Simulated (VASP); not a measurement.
# Lattice of LuSb, functional by functional, part 2 of 2

Which functional gives which lattice for LuSb? The starting structure is a computed structure from the Materials Project.

VASP 6.6.1.

Results so far: PBEsol 27.09 Å³ an atom; LDA 26.34 Å³ an atom; PBE 28.32 Å³ an atom; PBEsol + D3(BJ) 26.01 Å³ an atom.

## 6. Relaxation with r2SCAN

Level of this step: r2SCAN, 4f electrons in the core; plane waves and PAW (Lu_3, Sb) (VASP).

r2SCAN adds the kinetic-energy density, costs more than a GGA and is run with LASPH.

INCAR

```
SYSTEM = LuSb
PREC = Accurate
ENCUT = 450
EDIFF = 1E-06
NELM = 100
ISMEAR = 1
SIGMA = 0.1
LREAL = .FALSE.
ALGO = Normal
METAGGA = R2SCAN
LASPH = .TRUE.
NBANDS = 13
LORBIT = 11
LWAVE = .FALSE.
LCHARG = .FALSE.
KPAR = 2
IBRION = 2
NSW = 50
ISIF = 3
EDIFFG = -0.01
```

POSCAR

```
LuSb
1.0
    0.0000000000      3.0393308489      3.0393308489
    3.0393308489      0.0000000000      3.0393308489
    3.0393308489      3.0393308489      0.0000000000
Lu Sb
1 1
Direct
    0.0000000000      0.0000000000      0.0000000000
    0.5000000000      0.5000000000      0.5000000000
```

KPOINTS

```
Automatic mesh
0
Gamma
8 8 8
0 0 0
```

PAW data sets: Lu_3 and Sb (PBE family, release 64).

On the command line:

```sh
mpirun -np 2 vasp_std
```

Log:

```text
[banner, memory and clock lines left out]
running    2 mpi-ranks, on    1 nodes
[...]
[... a notice as in an earlier step ...]

 LDA part: xc-table for (None), standard interpolation
 POSCAR, INCAR and KPOINTS ok, starting setup
[...]
entering main loop
       N       E                     dE             d eps       ncg     rms          rms(c)
DAV:   1    -0.200821007560E+02   -0.20082E+02   -0.58875E+03  1126   0.967E+02
DAV:   2    -0.658546361412E+02   -0.45773E+02   -0.43530E+02  1284   0.382E+02
DAV:   3    -0.675250486875E+02   -0.16704E+01   -0.16528E+01  1047   0.464E+01
DAV:   4    -0.675398120200E+02   -0.14763E-01   -0.14686E-01  1319   0.336E+00
[...]
DAV:  12    -0.662515809307E+02   -0.45381E-05   -0.25425E-07   442   0.955E-03    0.835E-03
DAV:  13    -0.662515831112E+02   -0.21805E-05   -0.10193E-07   422   0.872E-03    0.594E-04
DAV:  14    -0.662515833646E+02   -0.25333E-06   -0.62157E-08   397   0.657E-03
   1 F= -.66251583E+02 E0= -.66251422E+02  d E =-.662516E+02
[...]
N       E                     dE             d eps       ncg     rms          rms(c)
DAV:   1    -0.662518038310E+02   -0.22072E-03   -0.67734E-03   754   0.242E+00    0.117E-01
DAV:   2    -0.662516329525E+02    0.17088E-03   -0.37185E-04  1289   0.318E-01    0.570E-02
DAV:   3    -0.662515347809E+02    0.98172E-04   -0.12274E-04  1201   0.255E-01    0.244E-02
DAV:   4    -0.662515348118E+02   -0.30867E-07   -0.54335E-06  1203   0.294E-02
   2 F= -.66251535E+02 E0= -.66251365E+02  d E =0.485528E-04
 trial-energy change:    0.000049  1 .order   -0.000017   -0.000096    0.000063
 step:   0.6041(harm=  0.6041)  dis= 0.00000  next Energy=   -66.251612 (dE=-0.289E-04)
[...]
N       E                     dE             d eps       ncg     rms          rms(c)
DAV:   1    -0.662515878483E+02   -0.53067E-04   -0.10491E-03   754   0.947E-01    0.468E-02
DAV:   2    -0.662515824543E+02    0.53941E-05   -0.57038E-05  1271   0.118E-01    0.229E-02
DAV:   3    -0.662515822127E+02    0.24163E-06   -0.18086E-05  1201   0.967E-02    0.925E-03
DAV:   4    -0.662515819332E+02    0.27947E-06   -0.54635E-07   392   0.125E-02
   3 F= -.66251582E+02 E0= -.66251415E+02  d E =0.143139E-05
[...]
reached required accuracy - stopping structural energy minimisation
```

Wall time 98 s (2 MPI ranks of AMD EPYC 7R43, shared host); peak memory 0.32 GiB.

Parts of OUTCAR (step 6):

```text
  Total        0.0025549      0.0025549      0.0025549     -0.0000000     -0.0000000     -0.0000000
  in kB        0.0730147      0.0730147      0.0730147     -0.0000000     -0.0000000     -0.0000000
  external PRESSURE =       0.0730147 kB  Pullay stress =       0.0000000 kB

 POSITION                                       TOTAL-FORCE (eV/Angst)
 -----------------------------------------------------------------------------------
      0.00000      0.00000      0.00000         0.000000      0.000000      0.000000
      3.03772      3.03772      3.03772        -0.000000     -0.000000     -0.000000
 -----------------------------------------------------------------------------------
    total drift:                               -0.000000      0.000000      0.000000

  FREE ENERGIE OF THE ION-ELECTRON SYSTEM (eV)
  ---------------------------------------------------
  free  energy   TOTEN  =       -66.2515819332 eV

  energy  without entropy=      -66.2510821921  energy(sigma->0) =      -66.25141535

[... 2 parts as in an earlier step ...]

[... 2 further parts left out ...]
[key lines of the parts left out:]
E-fermi :   5.0935
```

With r2SCAN the relaxed cell holds 28.031 Å³ an atom, -0.16 % against the starting cell, with a = 6.075 Å. That is +3.47 % from PBEsol.

## 7. Relaxation with r2SCAN + rVV10

rVV10 adds a nonlocal correlation energy for dispersion.

INCAR: that of step 6 with these lines changed.

```diff
@@ -10,2 +10,6 @@
 METAGGA = R2SCAN
+LUSE_VDW = .TRUE.
+IVDW_NL = 2
+BPARAM = 11.95
+CPARAM = 0.0093
 LASPH = .TRUE.
```

POSCAR is that of step 6.

KPOINTS is that of step 6.

On the command line:

```sh
mpirun -np 2 vasp_std
```

Log:

```text
[banner, memory and clock lines left out]
running    2 mpi-ranks, on    1 nodes
[...]
|                                                                             |
|               ----> ADVICE to this user running VASP <----                  |
|                                                                             |
|     You have switched on vdW-DFT.                                           |
|     This routine was written and supplied by Jiri Klimes. We recommend      |
|     that you carefully read and cite the following publications:            |
|       J. Klimes, D.R. Bowler, A. Michelides                                 |
|          J. Phys.: Cond Matt. 22 022201 (2010)                              |
|       J. Klimes, D.R. Bowler, A. Michelides                                 |
|          Phys. Rev. B. 83, 195131 (2011)                                    |
|     and references therein.                                                 |
|                                                                             |

[...]
DAV:  11    -0.658638194405E+02   -0.65169E-05   -0.30721E-05  1146   0.492E-02    0.223E-02
Total rVV10 correction in eV:      0.3873015    20.8481710
Total rVV10 correction in eV:      0.3873015    20.8481710
DAV:  12    -0.658638242979E+02   -0.48574E-05   -0.20963E-07   457   0.764E-03    0.855E-03
Total rVV10 correction in eV:      0.3873049    20.8481710
Total rVV10 correction in eV:      0.3873049    20.8481710
DAV:  13    -0.658638264621E+02   -0.21642E-05   -0.94574E-08   407   0.850E-03    0.487E-04
Total rVV10 correction in eV:      0.3873037    20.8481710
Total rVV10 correction in eV:      0.3873037    20.8481710
DAV:  14    -0.658638265660E+02   -0.10397E-06   -0.53611E-08   397   0.590E-03
Total rVV10 correction in eV:      0.3873048    20.8481710
Total rVV10 correction in eV:      0.3873048    20.8481710
Total rVV10 correction in eV:      0.3873044    20.8481710
Total rVV10 correction in eV:      0.3873044    20.8481710
   1 F= -.65863827E+02 E0= -.65863642E+02  d E =-.658638E+02
[... from here on, the cycles between the ionic steps are left out ...]
   2 F= -.65864230E+02 E0= -.65864066E+02  d E =-.403334E-03
   3 F= -.65865218E+02 E0= -.65865032E+02  d E =-.139161E-02
   4 F= -.65865207E+02 E0= -.65865023E+02  d E =-.138015E-02
[...]
reached required accuracy - stopping structural energy minimisation
```

Wall time 4 min (2 MPI ranks); peak memory 0.52 GiB.

From OUTCAR (step 7):

```text
  Total       -0.0026976     -0.0026976     -0.0026976      0.0000000     -0.0000000      0.0000000
  in kB       -0.0778832     -0.0778832     -0.0778832      0.0000000     -0.0000000      0.0000000
  external PRESSURE =      -0.0778832 kB  Pullay stress =       0.0000000 kB

 POSITION                                       TOTAL-FORCE (eV/Angst)
 -----------------------------------------------------------------------------------
      3.02741     -0.00000      3.02741         0.000000     -0.000000     -0.000000
      3.02741      3.02741      3.02741        -0.000000      0.000000      0.000000
 -----------------------------------------------------------------------------------
    total drift:                               -0.000000      0.000000      0.000000

  FREE ENERGIE OF THE ION-ELECTRON SYSTEM (eV)
  ---------------------------------------------------
  free  energy   TOTEN  =       -65.8652067112 eV

  energy  without entropy=      -65.8646546630  energy(sigma->0) =      -65.86502270

[... 2 parts as in an earlier step ...]

[... 2 further parts left out ...]
[key lines of the parts left out:]
E-fermi :   5.1524
```

With r2SCAN + rVV10 the relaxed cell holds 27.747 Å³ an atom, -1.17 % against the starting cell, with a = 6.055 Å. That is +2.42 % from PBEsol.

## 8. Relaxation with optB86b-vdW

optB86b-vdW pairs nonlocal correlation with a less repulsive exchange of B86b form.

INCAR: that of step 7 with these lines changed.

```diff
@@ -9,7 +9,7 @@
 ALGO = Normal
-METAGGA = R2SCAN
+GGA = MK
+AGGAC = 0
 LUSE_VDW = .TRUE.
-IVDW_NL = 2
-BPARAM = 11.95
-CPARAM = 0.0093
+PARAM1 = 0.1234
+PARAM2 = 1
 LASPH = .TRUE.
```

POSCAR is that of step 7.

KPOINTS is that of step 7.

On the command line:

```sh
mpirun -np 2 vasp_std
```

Log:

```text
[banner, memory and clock lines left out]
running    2 mpi-ranks, on    1 nodes
[...]
[... a notice as in an earlier step ...]

 [... a notice as in an earlier step ...]

 LDA part: xc-table for (Slater+PW92), standard interpolation
 POSCAR, INCAR and KPOINTS ok, starting setup
[...]
entering main loop
       N       E                     dE             d eps       ncg     rms          rms(c)
DAV:   1     0.406007801746E+02    0.40601E+02   -0.57522E+03  1146   0.952E+02
DAV:   2    -0.492648653893E+01   -0.45527E+02   -0.43102E+02  1284   0.377E+02
DAV:   3    -0.655627696005E+01   -0.16298E+01   -0.16147E+01  1016   0.442E+01
DAV:   4    -0.657032074773E+01   -0.14044E-01   -0.13985E-01  1332   0.338E+00
[...]
DAV:  10    -0.638673845050E+01   -0.53130E-04   -0.99667E-05  1219   0.832E-02    0.403E-02
DAV:  11    -0.638674448315E+01   -0.60327E-05   -0.24615E-05  1302   0.576E-02    0.153E-02
DAV:  12    -0.638674392964E+01    0.55352E-06   -0.44154E-07   447   0.138E-02
[...]
DAV:   5    -0.638806879203E+01    0.13338E-04   -0.11921E-04  1129   0.876E-02    0.144E-02
DAV:   6    -0.638806749345E+01    0.12986E-05   -0.82776E-06  1275   0.479E-02    0.784E-03
DAV:   7    -0.638806742779E+01    0.65657E-07   -0.19214E-07   417   0.953E-03
   2 F= -.63880674E+01 E0= -.63878901E+01  d E =-.132350E-02
 trial-energy change:   -0.001323  1 .order   -0.001281   -0.008071    0.005510
 step:   0.5988(harm=  0.5943)  dis= 0.00000  next Energy=    -6.389170 (dE=-0.243E-02)
[...]
N       E                     dE             d eps       ncg     rms          rms(c)
DAV:   1    -0.639256405672E+01   -0.44966E-02   -0.96085E-02   754   0.908E+00    0.411E-01
DAV:   2    -0.639036964020E+01    0.21944E-02   -0.46442E-03  1269   0.110E+00    0.221E-01
DAV:   3    -0.638918938629E+01    0.11803E-02   -0.23220E-03  1201   0.100E+00    0.911E-02
DAV:   4    -0.638918910821E+01    0.27808E-06   -0.66872E-05  1082   0.662E-02    0.636E-02
DAV:   5    -0.638918520342E+01    0.39048E-05   -0.19340E-05  1135   0.353E-02    0.570E-03
DAV:   6    -0.638918496834E+01    0.23508E-06   -0.78541E-07   413   0.190E-02
   3 F= -.63891850E+01 E0= -.63889991E+01  d E =-.244104E-02
[...]
reached required accuracy - stopping structural energy minimisation
```

The job ended after 1.7 min (2 MPI ranks; peak memory 0.67 GiB; 3.3 min of CPU time).

Parts of OUTCAR (step 8):

```text
  Total        0.0026879      0.0026879      0.0026879     -0.0000000     -0.0000000      0.0000000
  in kB        0.0778155      0.0778155      0.0778155     -0.0000000     -0.0000000      0.0000000
  external PRESSURE =       0.0778155 kB  Pullay stress =       0.0000000 kB

 POSITION                                       TOTAL-FORCE (eV/Angst)
 -----------------------------------------------------------------------------------
      0.00000      0.00000      0.00000         0.000000      0.000000     -0.000000
      3.02467      3.02467      3.02467         0.000000      0.000000      0.000000
 -----------------------------------------------------------------------------------
    total drift:                               -0.000000      0.000000      0.000000

  FREE ENERGIE OF THE ION-ELECTRON SYSTEM (eV)
  ---------------------------------------------------
  free  energy   TOTEN  =        -6.3891849683 eV

  energy  without entropy=       -6.3886273118  energy(sigma->0) =       -6.38899908

[... 2 parts as in an earlier step ...]

[... 2 further parts left out ...]
[key lines of the parts left out:]
E-fermi :   5.2093
```

With optB86b-vdW the relaxed cell holds 27.672 Å³ an atom, -1.44 % against the starting cell, with a = 6.049 Å. That is +2.14 % from PBEsol.

## 9. Relaxation with RPBE

RPBE by itself binds more weakly than PBE and expands cells. This run starts from the cell of an earlier relaxation, which isn't shown; the restart sets up the plane waves anew.

INCAR: that of step 8 with these lines changed.

```diff
@@ -9,8 +9,3 @@
 ALGO = Normal
-GGA = MK
-AGGAC = 0
-LUSE_VDW = .TRUE.
-PARAM1 = 0.1234
-PARAM2 = 1
-LASPH = .TRUE.
+GGA = RP
 NBANDS = 13
```

POSCAR

```
LuSb
1.0
    0.0000000000      3.0782147255      3.0782147255
    3.0782147255      0.0000000000      3.0782147255
    3.0782147255      3.0782147255      0.0000000000
Lu Sb
1 1
Direct
    0.0000000000      0.0000000000      0.0000000000
    0.5000000000      0.5000000000      0.5000000000
```

KPOINTS is that of step 8.

On the command line:

```sh
mpirun -np 2 vasp_std
```

Log:

```text
[... set-up lines as in an earlier step ...]
 entering main loop
       N       E                     dE             d eps       ncg     rms          rms(c)
DAV:   1     0.386243610617E+02    0.38624E+02   -0.58553E+03  1151   0.951E+02
DAV:   2    -0.834399032647E+01   -0.46968E+02   -0.44182E+02  1274   0.364E+02
DAV:   3    -0.100740932735E+02   -0.17301E+01   -0.17060E+01  1082   0.437E+01
DAV:   4    -0.100894338051E+02   -0.15341E-01   -0.15299E-01  1281   0.343E+00
[...]
DAV:  10    -0.990999539001E+01   -0.60010E-04   -0.12169E-04  1264   0.973E-02    0.428E-02
DAV:  12    -0.990999934041E+01    0.16186E-05   -0.75098E-07   472   0.188E-02    0.955E-03
DAV:  13    -0.990999919847E+01    0.14194E-06   -0.10790E-06   647   0.134E-02
   1 F= -.99099992E+01 E0= -.99098219E+01  d E =-.991000E+01
[...]
reached required accuracy - stopping structural energy minimisation
```

Elapsed: 14 s, on 2 MPI ranks; peak memory 0.29 GiB.

From OUTCAR (step 9):

```text
  Total        0.0021448      0.0021448      0.0021448      0.0000000      0.0000000      0.0000000
  in kB        0.0589071      0.0589071      0.0589071      0.0000000      0.0000000      0.0000000
  external PRESSURE =       0.0589071 kB  Pullay stress =       0.0000000 kB

 POSITION                                       TOTAL-FORCE (eV/Angst)
 -----------------------------------------------------------------------------------
      0.00000      0.00000      0.00000         0.000000     -0.000000      0.000000
      3.07821      3.07821      3.07821        -0.000000      0.000000     -0.000000
 -----------------------------------------------------------------------------------
    total drift:                               -0.000000      0.000000      0.000000

  FREE ENERGIE OF THE ION-ELECTRON SYSTEM (eV)
  ---------------------------------------------------
  free  energy   TOTEN  =        -9.9099991985 eV

  energy  without entropy=       -9.9094674047  energy(sigma->0) =       -9.90982193

[... 2 parts as in an earlier step ...]

[... 2 further parts left out ...]
[key lines of the parts left out:]
E-fermi :   4.9702
```

The log as kept lacks single lines of electronic cycles.

With RPBE the relaxed cell holds 29.167 Å³ an atom, +3.89 % against the starting cell, with a = 6.156 Å. That is +7.66 % from PBEsol.

## 10. The runs compared

```
          level  volume (Å³/atom)  against the starting cell (%)   a (Å)  pressure left (GPa)  core minutes
         PBEsol            27.091                          -3.51  6.0068                -0.01          1.32
            LDA            26.341                          -6.18  5.9508                -0.01           1.2
            PBE            28.317                           0.86   6.096                  0.0           0.8
PBEsol + D3(BJ)            26.009                          -7.36  5.9256                -0.01          1.43
         r2SCAN            28.031                          -0.16  6.0754                 0.01          3.27
 r2SCAN + rVV10            27.747                          -1.17  6.0548                -0.01          8.07
    optB86b-vdW            27.672                          -1.44  6.0493                 0.01          3.37
           RPBE            29.167                           3.89  6.1564                 0.01          1.35
```

Core minutes are wall time times ranks, summed over the relaxations behind a row (those for a bulk modulus apart), on shared hosts.

## 11. Outcome

```yaml
volume_pbesol: 27.09 Å³/atom
volume_lda: 26.34 Å³/atom
volume_pbe: 28.32 Å³/atom
volume_pbesol_d3_bj: 26.01 Å³/atom
volume_r2scan: 28.03 Å³/atom
volume_r2scan_rvv10: 27.75 Å³/atom
volume_optb86b_vdw: 27.67 Å³/atom
volume_rpbe: 29.17 Å³/atom
```

In words: Across 8 levels the volume of LuSb spans 12.1 %, from 26.01 Å³ an atom (PBEsol + D3(BJ)) to 29.17 Å³ (RPBE). Adding D3(BJ) to PBEsol changes the volume by -4.0 %. Adding rVV10 to r2SCAN changes the volume by -1.0 %. LASPH is on in some of these runs and off in others, which adds a little to the differences. All runs keep the symmetry of the start, so they can't find a distortion of lower symmetry. Further runs on this material are not shown.

[Lines on the potential files, build, host, timing and source positions are cut from VASP's logs without a mark.]

[Logs are printed without paths, hosts, clocks, repeated set-up lines and the standing remarks that a program may print on its own settings, such as how far it seeks lower states.]

[Hosts, paths, dates, database ids (printed as entryN), source tags and the programs' standing remarks are cut or masked in the printed files.]
